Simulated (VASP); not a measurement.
# Si (I4_1/amd) in VASP: further runs

Si is run at these levels: PBE; tasks: single point.

Everything below comes from runs of VASP 6.6.1. Logs are shortened: lines on timing, memory, paths and dates and some standing lists are left out, and cuts for length are marked.

### Step 1. The cell of the first run

The structure is tetragonal, space group I4_1/amd (No. 141). The conventional cell has a = 4.743 Å, b = 4.743 Å, c = 2.659 Å, α = 90.00°, β = 90.00°, γ = 90.00°. Within 3.3 Å of Si (site symmetry -4m2) lie 10 Si at 2.46 to 3.10 Å.

### Step 2. Single point, PBE

INCAR

```
SYSTEM = Si
ALGO = Normal
EDIFF = 1E-6
ENCUT = 500
GGA = PE
GGA_COMPAT = .FALSE.
ISIF = 2
ISMEAR = 1
LASPH = .TRUE.
LCHARG = .FALSE.
LREAL = .FALSE.
LWAVE = .FALSE.
NBANDS = 11
NELM = 120
PREC = Accurate
SIGMA = 0.25
```

KPOINTS

```
k-points
0
G
  14 14 14
  0 0 0
```

POSCAR

```
Si
1.0
   -2.3713700000      2.3713700000      1.3292650000
    2.3713700000     -2.3713700000      1.3292650000
    2.3713700000      2.3713700000     -1.3292650000
Si
2
Direct
    0.2500000000      0.7500000000      0.5000000000
    0.5000000000      0.5000000000      0.0000000000
```

Potentials or basis: VASP PAW PBE potentials, release 64 (Si).

Command:

```sh
> cat potpaw_PBE.64/Si/POTCAR > POTCAR
> mpirun -np 1 vasp_std > vasp.out
```

OUTCAR:

```text
SYSTEM = Si
   EDIFF = 1E-6
   ENCUT = 500
   GGA = PE
   ISIF = 2
   ISMEAR = 1
   LASPH = .TRUE.
   LREAL = .FALSE.
   NELM = 120
   PREC = Accurate

 ion  position               nearest neighbor table
   1  0.250  0.750  0.500-   2 2.46   2 2.46   2 2.46   2 2.46   2 3.10   2 3.10   2 3.10   2 3.10

   2  0.500  0.500  0.000-   1 2.46   1 2.46   1 2.46   1 2.46   1 3.10   1 3.10   1 3.10   1 3.10

  LATTYP: Found a body centered tetragonal cell.
 ALAT       =     4.7427400000
 C/A-ratio  =     0.5605472786

  Lattice vectors:

 A1 = (  -2.3713700000,   2.3713700000,   1.3292650000)
 A2 = (   2.3713700000,  -2.3713700000,   1.3292650000)
 A3 = (   2.3713700000,   2.3713700000,  -1.3292650000)

Analysis of symmetry for initial positions (statically):
=====================================================================
 Subroutine PRICEL returns:
 Original cell was already a primitive cell.

 Routine SETGRP: Setting up the symmetry group for a
 body centered tetragonal supercell.

 Subroutine GETGRP returns: Found 16 space group operations
 (whereof  8 operations were pure point group operations)
 out of a pool of 16 trial point group operations.

The static configuration has the point symmetry D_2d.
 The point group associated with its full space group is D_4h.

Analysis of symmetry for dynamics (positions and initial velocities):
=====================================================================
 Subroutine PRICEL returns:
 Original cell was already a primitive cell.

 Routine SETGRP: Setting up the symmetry group for a
 body centered tetragonal supercell.

 Subroutine GETGRP returns: Found 16 space group operations
 (whereof  8 operations were pure point group operations)
 out of a pool of 16 trial point group operations.

The dynamic configuration has the point symmetry D_2d.
 The point group associated with its full space group is D_4h.

 Subroutine INISYM returns: Found 16 space group operations
 (whereof  8 operations are pure point group operations),
 and found     1 'primitive' translations

----------------------------------------------------------------------------------------

                                     Primitive cell

  volume of cell :      29.8999

  direct lattice vectors                    reciprocal lattice vectors
    -2.371370000  2.371370000  1.329265000     0.000000000  0.210848581  0.376147721
     2.371370000 -2.371370000  1.329265000     0.210848581  0.000000000  0.376147721
     2.371370000  2.371370000 -1.329265000     0.210848581  0.210848581  0.000000000
[... 93 lines left out ...]
   TEBEG  =    0.0;   TEEND  =   0.0 temperature during run
   PSTRESS=    0.0 pullay stress
   NELECT =       8.0000    total number of electrons
   NUPDOWN=      -1.0000    fix difference up-down
   EMIN   =  10.00;   EMAX   =-10.00  energy-range for DOS
   EFERMI =   0.00;   METHOD = LEGACY
   ISMEAR =     1;   SIGMA  =   0.25  broadening in eV -4-tet -1-fermi 0-gaus
   EFERMI_NEDOS =   21; number of points for ismear=-14 and -15
   IALGO  =     38    algorithm
   IMIX   =      4    mixing-type and parameters
     AMIX     =   0.40;   BMIX     =  1.00
     AMIX_MAG =   1.60;   BMIX_MAG =  1.00
  volume/ion in A,a.u.               =      14.95       100.89
  Fermi-wavevector in a.u.,A,eV,Ry     =   1.054908  1.993488 15.140995  1.112832
  Thomas-Fermi vector in A             =   2.190087
   LORBIT       =      0    0 simple, 1 ext, 2 COOP (PROOUT), +10 PAW based schemes
   GGA     = PE    functional components
   LHFCALC =     F    Hartree Fock is set to
   AEXX    =    0.0000 exact exchange contribution
   IVDW    =     0    specifies the selected vdW correction
   LEPSILON=     F    determine dielectric tensor
   LRPA    =     F    only Hartree local field effects (RPA)
 non-spin polarized calculation
 Methfessel and Paxton  Order N= 1 SIGMA  =   0.25
  energy-cutoff  :      500.00
  volume of cell :       29.90
 maximum number of plane-waves:       781
   NGX = 13   NGY = 13   NGZ = 13

 number of electron       8.0000000 magnetization

 Free energy of the ion-electron system (eV)
  ---------------------------------------------------
  ext. energy  EPLUGINS =         0.00000000
  ---------------------------------------------------
  free energy    TOTEN  =       -10.25752628 eV

  energy without entropy =      -10.25631078  energy(sigma->0) =      -10.25712112

 E-fermi :   9.4163     XC(G=0): -10.9835

 val. band max:        9.3920719659   @ k =  -0.2857   0.2857   0.2143
 cond. band min:       9.4214690655   @ k =   0.0714   0.0714   0.0714
 fundamental gap:      0.0293970996
 Fermi energy:         9.4163133395

 k-point     1 :       0.0000    0.0000    0.0000
  band No.  band energies     occupation
      1      -4.5095      2.00000
      2       6.9506      2.00000
      3       6.9506      2.00000
      4       7.6567      2.00000
      5      10.9508     -0.00000
      6      16.9165      0.00000
      7      18.5331      0.00000
      8      18.5435      0.00000
      9      18.5435      0.00000
     10      19.6558      0.00000
     11      20.1259      0.00000
[... 309 lines left out ...]
 k-point    24 :       0.2857    0.1429    0.0000
  band No.  band energies     occupation
      1      -0.1879      2.00000
      2       5.1971      2.00000
      3       6.5369      2.00000
      4       7.0284      2.00000
      5       9.6252      0.00274
      6      11.6630     -0.00000
      7      12.6308     -0.00000
      8      14.4108     -0.00000
      9      17.2015      0.00000
     10      18.3782      0.00000
     11      21.2452      0.00000

 [... further k-points ...]

------------------------ aborting loop because EDIFF is reached ----------------------------------------

  FORCE on cell =-STRESS in cart. coord.  units (eV):
  Direction    XX          YY          ZZ          XY          YZ          ZX
  --------------------------------------------------------------------------------------
  -------------------------------------------------------------------------------------
  Total        0.6841813      0.6841813      0.3935209      0.0000000     -0.0000000      0.0000000
  in kB       36.6616140     36.6616140     21.0866789      0.0000000     -0.0000000      0.0000000
  external PRESSURE =      31.4699690 kB  Pullay stress =       0.0000000 kB

 VOLUME and BASIS-vectors are now :
 -----------------------------------------------------------------------------
  energy-cutoff  :      500.00
  volume of cell :       29.90
      direct lattice vectors                 reciprocal lattice vectors
    -2.371370000  2.371370000  1.329265000     0.000000000  0.210848581  0.376147721
     2.371370000 -2.371370000  1.329265000     0.210848581  0.000000000  0.376147721
     2.371370000  2.371370000 -1.329265000     0.210848581  0.210848581  0.000000000

 POSITION                                       TOTAL-FORCE (eV/Angst)
 -----------------------------------------------------------------------------------
      2.37137      0.00000      0.66463         0.000000      0.000000      0.000000
      0.00000      0.00000      1.32926        -0.000000     -0.000000     -0.000000
 -----------------------------------------------------------------------------------
    total drift:                                0.000000      0.000000      0.000000

  FREE ENERGIE OF THE ION-ELECTRON SYSTEM (eV)
  ---------------------------------------------------
  free  energy   TOTEN  =       -10.2575262823 eV

  energy  without entropy=      -10.2563107825  energy(sigma->0) =      -10.25712112
```

OSZICAR:

```text
N       E                     dE             d eps       ncg     rms          rms(c)
DAV:   1     0.455592843022E+01    0.45559E+01   -0.32149E+03  5368   0.582E+02
DAV:   2    -0.987807256030E+01   -0.14434E+02   -0.13920E+02  7031   0.812E+01
DAV:   3    -0.102727011612E+02   -0.39463E+00   -0.39121E+00  6956   0.109E+01
DAV:   4    -0.102743446542E+02   -0.16435E-02   -0.16433E-02  6556   0.873E-01
DAV:   5    -0.102743519476E+02   -0.72934E-05   -0.72933E-05  6737   0.517E-02    0.423E+00
DAV:   6    -0.102640997442E+02    0.10252E-01   -0.41247E-03  6198   0.327E-01    0.246E+00
DAV:   7    -0.102575392990E+02    0.65604E-02   -0.95874E-03  6021   0.530E-01    0.218E-01
DAV:   8    -0.102575408810E+02   -0.15820E-05   -0.67957E-04  6387   0.149E-01    0.669E-02
DAV:   9    -0.102575266207E+02    0.14260E-04   -0.31498E-05  6658   0.305E-02    0.285E-02
DAV:  10    -0.102575262823E+02    0.33843E-06   -0.24849E-06  6168   0.100E-02
   1 F= -.10257526E+02 E0= -.10257121E+02  d E =-.121550E-02
```

stdout:

```text
POSCAR found type information on POSCAR Si
 POSCAR found :  1 types and       2 ions
 scaLAPACK will be used
 LDA part: xc-table for (Slater+PW92), standard interpolation
 POSCAR, INCAR and KPOINTS ok, starting setup
 FFT: planning ... GRIDC
 FFT: planning ... GRID_SOFT
 FFT: planning ... GRID
 WAVECAR not read
 entering main loop
```

It took 27 s on 1 thread of Intel Xeon 6975P-C (Granite Rapids), shared host; peak memory 0.19 GiB.

What came out:

| Item | Value |
| --- | --- |
| Free energy | -10.2575 eV |
| Pressure | 3.1 GPa |
| Band gap on the k mesh | zero (bands 4 and 5 overlap by 6.44 eV) |

Stress tensor (GPa, compression positive):
```
3.67 0.00 0.00
0.00 3.67 0.00
0.00 0.00 2.11
```

Levels at points of the mesh, in eV from the Fermi level:
```
           k point  band 1  band 2  band 3  band 4  band 5  band 6  band 7  band 8  band 9
(0.00, 0.00, 0.00)  -13.93   -2.47   -2.47   -1.76    1.53    7.50    9.12    9.13    9.13
(0.50, 0.00, 0.00)   -7.78   -6.92   -2.13   -1.86   -1.51    1.03    4.59    5.51    9.25
(0.50, 0.50, 0.00)  -10.76  -10.76    0.39    0.39    2.74    2.74    8.13    8.13    9.33
(0.50, 0.50, 0.50)   -8.28   -8.28   -6.89   -6.89    5.50    5.50   13.33   13.33   14.05
```

Caveat: the cell stands under pressure; so wide a smearing shifts energies and pressures.

### Step 3. Single point, PBE

INCAR

```
SYSTEM = Si
ALGO = Normal ; EDIFF = 1E-6
ENCUT = 500 ; GGA = PE
GGA_COMPAT = .False. ; ISIF = 2
ISMEAR = 1 ; LASPH = .True.
LCHARG = .False. ; LREAL = .False.
LWAVE = .False. ; NBANDS = 11
NELM = 120 ; PREC = Accurate
SIGMA = 0.15
```

KPOINTS

```
k-points
0
Gamma
  14 14 14
  0 0 0
```

POSCAR is that of step 2.

Potentials or basis: VASP PAW PBE potentials, release 64 (Si).

Command:

```sh
> cat potpaw_PBE.64/Si/POTCAR > POTCAR
> mpirun -np 1 vasp_std > vasp.out
```

Run time: 26 s. Hardware: 1 thread of Intel Xeon 6975P-C (Granite Rapids), shared host; peak memory 0.19 GiB.

It converged, with:

* Free energy: -10.2573 eV
* Pressure: 3.1 GPa
* Band gap on the k mesh: zero (bands 4 and 5 overlap by 6.44 eV)

Stress tensor (GPa, compression positive):
```
3.64 0.00 0.00
0.00 3.64 0.00
0.00 0.00 2.07
```

Levels at points of the mesh, in eV from the Fermi level:
| k point | band 2 | band 3 | band 4 | band 5 | band 6 | band 7 |
| --- | --- | --- | --- | --- | --- | --- |
| (0.00, 0.00, 0.00) | -2.47 | -2.47 | -1.76 | 1.53 | 7.50 | 9.11 |
| (0.50, 0.00, 0.00) | -6.92 | -2.13 | -1.86 | -1.51 | 1.03 | 4.58 |
| (0.50, 0.50, 0.00) | -10.76 | 0.39 | 0.39 | 2.74 | 2.74 | 8.13 |
| (0.50, 0.50, 0.50) | -8.28 | -6.89 | -6.89 | 5.50 | 5.50 | 13.33 |

Caveat: the cell stands under pressure.

### Step 4. Single point, PBE

INCAR

```
PREC = Accurate
ENCUT = 500
EDIFF = 1E-6
ISMEAR = 1
SIGMA = 0.1
LREAL = F
LASPH = T
NELM = 120
ALGO = Normal
ISIF = 2
LWAVE = F
LCHARG = F
GGA = PE
NBANDS = 11
GGA_COMPAT = F
```

KPOINTS

```
regular mesh
0
Gamma
  14 14 14
```

POSCAR is that of step 3.

Command:

```sh
> cat potpaw_PBE.64/Si/POTCAR > POTCAR
> mpirun -np 1 vasp_std > vasp.out
```

Wall time 26 s (1 thread of Intel Xeon 6975P-C (Granite Rapids), shared host); peak memory 0.19 GiB.

It converged, with:

```
Free energy            : -10.2572 eV
Pressure               : 3.1 GPa
Band gap on the k mesh : zero (bands 4 and 5 overlap by 6.44 eV)
```

Stress tensor (GPa, compression positive):
```
3.64 0.00 0.00
0.00 3.64 0.00
0.00 0.00 1.99
```

Levels at points of the mesh, in eV from the Fermi level:
| k point | band 1 | band 2 | band 3 | band 4 | band 5 | band 6 | band 7 | band 8 |
| --- | --- | --- | --- | --- | --- | --- | --- | --- |
| (0.00, 0.00, 0.00) | -13.93 | -2.47 | -2.47 | -1.76 | 1.53 | 7.50 | 9.11 | 9.12 |
| (0.50, 0.00, 0.00) | -7.78 | -6.92 | -2.13 | -1.86 | -1.51 | 1.02 | 4.58 | 5.51 |
| (0.50, 0.50, 0.00) | -10.76 | -10.76 | 0.39 | 0.39 | 2.74 | 2.74 | 8.12 | 8.12 |
| (0.50, 0.50, 0.50) | -8.28 | -8.28 | -6.89 | -6.89 | 5.49 | 5.49 | 13.33 | 13.33 |

Caveat: the cell stands under pressure.

### Step 5. Single point, PBE

INCAR

```
SYSTEM = Si
PREC = Accurate
ENCUT = 500
EDIFF = 1E-6
ISMEAR = 1
SIGMA = 0.05
LREAL = .False.
LASPH = .True.
NELM = 120
ALGO = Normal
ISIF = 2
LWAVE = .False.
LCHARG = .False.
GGA = PE
NBANDS = 11
GGA_COMPAT = .False.
```

KPOINTS

```
Automatic mesh
0
Gamma
  14 14 14
  0 0 0
```

POSCAR is that of step 4.

Command:

```sh
> cat potpaw_PBE.64/Si/POTCAR > POTCAR
> mpirun -np 1 vasp_std > vasp.out
```

Wall time 26 s (1 thread of Intel Xeon 6975P-C (Granite Rapids), shared host); peak memory 0.19 GiB.

It converged, with:

- Free energy: -10.2572 eV
- Pressure: 3.0 GPa
- Band gap on the k mesh: zero (bands 4 and 5 overlap by 6.44 eV)

Stress tensor (GPa, compression positive):
```
3.54 0.00 0.00
0.00 3.54 0.00
0.00 0.00 2.03
```

Levels at points of the mesh, in eV from the Fermi level:
```tsv
k point	band 1	band 2	band 3	band 4	band 5	band 6	band 7	band 8
(0.00, 0.00, 0.00)	-13.93	-2.47	-2.47	-1.76	1.53	7.50	9.11	9.13
(0.50, 0.00, 0.00)	-7.78	-6.92	-2.13	-1.86	-1.51	1.03	4.58	5.51
(0.50, 0.50, 0.00)	-10.76	-10.76	0.39	0.39	2.74	2.74	8.13	8.13
(0.50, 0.50, 0.50)	-8.28	-8.28	-6.89	-6.89	5.50	5.50	13.33	13.33
```

Caveat: the cell stands under pressure.

(Part 1 of 2 ends here.)

The gap in the log of VASP goes by the Fermi energy; the results here count the filled bands.